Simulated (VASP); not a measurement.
# Li (Im-3m) in VASP: further runs

One crystal, Li, is run at these levels: PBE; tasks: single point.

Everything below comes from runs of VASP 6.6.1. Logs are shortened: lines on timing, memory, paths and dates and some standing lists are left out, and cuts for length are marked.

## (1) The crystal as given

The structure is cubic, space group Im-3m (No. 229). The conventional cell has a = 3.509 Å, b = 3.509 Å, c = 3.509 Å, α = 90.00°, β = 90.00°, γ = 90.00°. Around Li (site symmetry m-3m) lie 8 Li at 3.04 Å.

## (2) Single point, PBE

INCAR reads:

```
PREC = Accurate
ENCUT = 520
EDIFF = 1E-6
ISMEAR = 0
SIGMA = 0.05
LREAL = F
LASPH = T
NELM = 100
ALGO = Normal
ISIF = 2
LWAVE = F
LCHARG = F
GGA = PE
NBANDS = 8
```

KPOINTS reads:

```
regular mesh
0
Gamma
  10 10 10
```

POSCAR reads:

```
Li
1.0
   -1.7546500000      1.7546500000      1.7546500000
    1.7546500000     -1.7546500000      1.7546500000
    1.7546500000      1.7546500000     -1.7546500000
Li
1
Direct
    0.0000000000      0.0000000000      0.0000000000
```

Potentials or basis: VASP PAW PBE potentials, release 64 (Li_sv).

The run is started by

```
cat potpaw_PBE.64/Li_sv/POTCAR > POTCAR
mpirun -np 1 vasp_std > vasp.out
```

OUTCAR:

```text
PREC = Accurate
   ENCUT = 520
   EDIFF = 1E-6
   ISMEAR = 0
   LREAL = F
   LASPH = T
   NELM = 100
   ISIF = 2
   GGA = PE

 ion  position               nearest neighbor table
   1  0.000  0.000  0.000-

  LATTYP: Found a body centered cubic cell.
 ALAT       =     3.5093000000

  Lattice vectors:

 A1 = (  -1.7546500000,   1.7546500000,   1.7546500000)
 A2 = (   1.7546500000,  -1.7546500000,   1.7546500000)
 A3 = (   1.7546500000,   1.7546500000,  -1.7546500000)

Analysis of symmetry for initial positions (statically):
=====================================================================
 Subroutine PRICEL returns:
 Original cell was already a primitive cell.

 Routine SETGRP: Setting up the symmetry group for a
 body centered cubic supercell.

 Subroutine GETGRP returns: Found 48 space group operations
 (whereof 48 operations were pure point group operations)
 out of a pool of 48 trial point group operations.

The static configuration has the point symmetry O_h .

Analysis of symmetry for dynamics (positions and initial velocities):
=====================================================================
 Subroutine PRICEL returns:
 Original cell was already a primitive cell.

 Routine SETGRP: Setting up the symmetry group for a
 body centered cubic supercell.

 Subroutine GETGRP returns: Found 48 space group operations
 (whereof 48 operations were pure point group operations)
 out of a pool of 48 trial point group operations.

The dynamic configuration has the point symmetry O_h .

 Subroutine INISYM returns: Found 48 space group operations
 (whereof 48 operations are pure point group operations),
 and found     1 'primitive' translations

----------------------------------------------------------------------------------------

                                     Primitive cell

  volume of cell :      21.6088

  direct lattice vectors                    reciprocal lattice vectors
    -1.754650000  1.754650000  1.754650000     0.000000000  0.284957114  0.284957114
     1.754650000 -1.754650000  1.754650000     0.284957114  0.000000000  0.284957114
     1.754650000  1.754650000 -1.754650000     0.284957114  0.284957114  0.000000000

  length of vectors
     3.039142950  3.039142950  3.039142950     0.402990215  0.402990215  0.402990215

  position of ions in fractional coordinates (direct lattice)
     0.000000000  0.000000000  0.000000000

  ion indices of the primitive-cell ions
[... 71 lines left out ...]
   LASPH  =      T    aspherical Exc in radial PAW
   ENCUT  =  520.0 eV  38.22 Ry    6.18 a.u.   5.65  5.65  5.65*2*pi/ulx,y,z
   NELM   =    100;   NELMIN=  2; NELMDL= -5     # of ELM steps
   EDIFF  = 0.1E-05   stopping-criterion for ELM
   LREAL  =      F    real-space projection
   EDIFFG = 0.1E-04   stopping-criterion for IOM
   NSW    =      0    number of steps for IOM
   IBRION =     -1    ionic relax: 0-MD 1-quasi-New 2-CG
   NFREE  =      0    steps in history (QN), initial steepest desc. (CG)
   ISIF   =      2    stress and relaxation
   ISYM   =      2    0-nonsym 1-usesym 2-fastsym
   POTIM  = 0.5000    time-step for ionic-motion
   TEBEG  =    0.0;   TEEND  =   0.0 temperature during run
   PSTRESS=    0.0 pullay stress
   NELECT =       3.0000    total number of electrons
   NUPDOWN=      -1.0000    fix difference up-down
   EMIN   =  10.00;   EMAX   =-10.00  energy-range for DOS
   EFERMI =   0.00;   METHOD = LEGACY
   ISMEAR =     0;   SIGMA  =   0.05  broadening in eV -4-tet -1-fermi 0-gaus
   EFERMI_NEDOS =   21; number of points for ismear=-14 and -15
   IALGO  =     38    algorithm
   IMIX   =      4    mixing-type and parameters
     AMIX     =   0.40;   BMIX     =  1.00
     AMIX_MAG =   1.60;   BMIX_MAG =  1.00
  volume/ion in A,a.u.               =      21.61       145.82
  Fermi-wavevector in a.u.,A,eV,Ry     =   0.847692  1.601906  9.776898  0.718582
  Thomas-Fermi vector in A             =   1.963238
   LORBIT       =      0    0 simple, 1 ext, 2 COOP (PROOUT), +10 PAW based schemes
   GGA     = PE    functional components
   LHFCALC =     F    Hartree Fock is set to
   AEXX    =    0.0000 exact exchange contribution
   IVDW    =     0    specifies the selected vdW correction
   LEPSILON=     F    determine dielectric tensor
   LRPA    =     F    only Hartree local field effects (RPA)
 non-spin polarized calculation
 Gauss-broadening in eV      SIGMA  =   0.05
  energy-cutoff  :      520.00
  volume of cell :       21.61
 maximum number of plane-waves:       603
   NGX = 11   NGY = 11   NGZ = 11

 number of electron       2.9999991 magnetization

 Free energy of the ion-electron system (eV)
  ---------------------------------------------------
  ext. energy  EPLUGINS =         0.00000000
  ---------------------------------------------------
  free energy    TOTEN  =        -1.89405938 eV

  energy without entropy =       -1.89307809  energy(sigma->0) =       -1.89356874

 E-fermi :   0.4761     XC(G=0):  -6.8905

 val. band max:        0.4414470392   @ k =   0.3000   0.2000   0.0000
 cond. band min:       0.5396909809   @ k =  -0.3000   0.4000   0.2000
 fundamental gap:      0.0982439417
 Fermi energy:         0.4760614846

 k-point     1 :       0.0000    0.0000    0.0000
  band No.  band energies     occupation
      1     -46.1886      2.00000
      2      -3.0245      2.00000
      3      14.4010      0.00000
      4      14.4010      0.00000
      5      14.4010      0.00000
      6      19.0439      0.00000
      7      19.0439      0.00000
      8      19.0439      0.00000
[... 243 lines left out ...]
 k-point    24 :      -0.3000    0.3000    0.1000
  band No.  band energies     occupation
      1     -46.1775      2.00000
      2      -1.1728      2.00000
      3       7.4202      0.00000
      4      10.2065      0.00000
      5      12.4454      0.00000
      6      15.0789      0.00000
      7      16.0321      0.00000
      8      19.4951      0.00000

 [... further k-points ...]
[... 5 lines left out ...]
  --------------------------------------------------------------------------------------
  -------------------------------------------------------------------------------------
  Total       -0.1118035     -0.1118035     -0.1118035      0.0000000      0.0000000     -0.0000000
  in kB       -8.2896144     -8.2896144     -8.2896144      0.0000000      0.0000000     -0.0000000
  external PRESSURE =      -8.2896144 kB  Pullay stress =       0.0000000 kB

 VOLUME and BASIS-vectors are now :
 -----------------------------------------------------------------------------
  energy-cutoff  :      520.00
  volume of cell :       21.61
      direct lattice vectors                 reciprocal lattice vectors
    -1.754650000  1.754650000  1.754650000     0.000000000  0.284957114  0.284957114
     1.754650000 -1.754650000  1.754650000     0.284957114  0.000000000  0.284957114
     1.754650000  1.754650000 -1.754650000     0.284957114  0.284957114  0.000000000

 POSITION                                       TOTAL-FORCE (eV/Angst)
 -----------------------------------------------------------------------------------
      0.00000      0.00000      0.00000         0.000000      0.000000      0.000000
 -----------------------------------------------------------------------------------
    total drift:                               -0.000000      0.000000     -0.000000

  FREE ENERGIE OF THE ION-ELECTRON SYSTEM (eV)
  ---------------------------------------------------
  free  energy   TOTEN  =        -1.8940593840 eV

  energy  without entropy=       -1.8930780932  energy(sigma->0) =       -1.89356874
```

It took 3.7 s on 1 thread of Intel Xeon 6975P-C (Granite Rapids), shared host; peak memory 0.12 GiB.

What came out:

* Free energy: -1.8941 eV
* Band gap on the k mesh: none (metal or under the smearing width)

Caveat: the cutoff is under 1.25 times the usual one of these potentials, so pressure, stress and relaxed cells hold a basis-set (Pulay) error.

## (3) Single point, PBE

INCAR reads:

```
SYSTEM = Li
PREC = Accurate
ENCUT = 520
EDIFF = 1E-7
ISMEAR = 0
SIGMA = 0.05
LREAL = .False.
LASPH = .True.
NELM = 100
ALGO = Normal
ISIF = 2
LWAVE = .False.
LCHARG = .True.
GGA = PE
LELF = .True.
LVHAR = .True.
NBANDS = 8
```

KPOINTS reads:

```
regular mesh
0
Gamma
  12 12 12
  0 0 0
```

POSCAR is that of step 2.

Potentials or basis: VASP PAW PBE potentials, release 64 (Li_sv).

The run is started by

```
cat potpaw_PBE.64/Li_sv/POTCAR > POTCAR
mpirun -np 1 vasp_std > vasp.out
```

It took 5.9 s on 1 thread of Intel Xeon 6975P-C (Granite Rapids), shared host; peak memory 0.13 GiB.

The run converged. Its results:

* Free energy: -1.8971 eV
* Band gap on the k mesh: none (metal or under the smearing width)

Levels at points of the mesh, in eV from the Fermi level:
| k point | band 1 | band 2 | band 3 | band 4 |
| --- | --- | --- | --- | --- |
| (0.00, 0.00, 0.00) | -46.64 | -3.48 | 13.95 | 13.95 |
| (0.50, 0.00, 0.00) | -46.63 | 0.26 | 3.05 | 9.91 |
| (0.50, 0.50, 0.50) | -46.62 | 5.29 | 5.29 | 5.29 |

Caveat: the cutoff is under 1.25 times the usual one of these potentials, so pressure, stress and relaxed cells hold a basis-set (Pulay) error.

## (4) Single point, PBE

INCAR reads:

```
ALGO = Fast
EDIFF = 1E-6
ENCUT = 520
GGA = PE
ISIF = 2
ISMEAR = 0
LASPH = T
LCHARG = T
LELF = T
LREAL = F
LVHAR = T
LWAVE = F
NBANDS = 8
NELM = 100
PREC = Accurate
SIGMA = 0.05
```

KPOINTS reads:

```
k-points
0
Gamma
  15 15 15
```

POSCAR is that of step 3.

The run is started by

```
cat potpaw_PBE.64/Li_sv/POTCAR > POTCAR
mpirun -np 1 vasp_std > vasp.out
```

Run time: 12 s. Hardware: 1 thread of Intel Xeon 6975P-C (Granite Rapids), shared host; peak memory 0.13 GiB.

It converged, with:

```yaml
Free_energy: -1.9005 eV
Band_gap_on_the_k_mesh: none (metal or under the smearing width)
```

Levels at points of the mesh, in eV from the Fermi level:
| k point | band 1 | band 2 | band 3 | band 4 | band 5 | band 6 |
| --- | --- | --- | --- | --- | --- | --- |
| (0.00, 0.00, 0.00) | -46.69 | -3.53 | 13.90 | 13.90 | 13.90 | 18.54 |

Caveat: the cutoff is under 1.25 times the usual one of these potentials, so pressure, stress and relaxed cells hold a basis-set (Pulay) error.

## (5) Summary

```tsv
k mesh	gap on the mesh (eV)
10 × 10 × 10	none
12 × 12 × 12	none
15 × 15 × 15	none
```

Alike in all rows: task single point; level PBE; potentials or basis VASP PAW PBE potentials, release 64 (Li_sv); no spin polarisation; cell as given; cutoff (eV) 520; smearing gaussian 0.05 eV.

Every run on the cell as given and a fine mesh finds a metal.

Caveats: the cutoff is under 1.25 times the usual one of these potentials, so pressure, stress and relaxed cells hold a basis-set (Pulay) error.

Absolute energies hang on the potentials; compare differences alone.
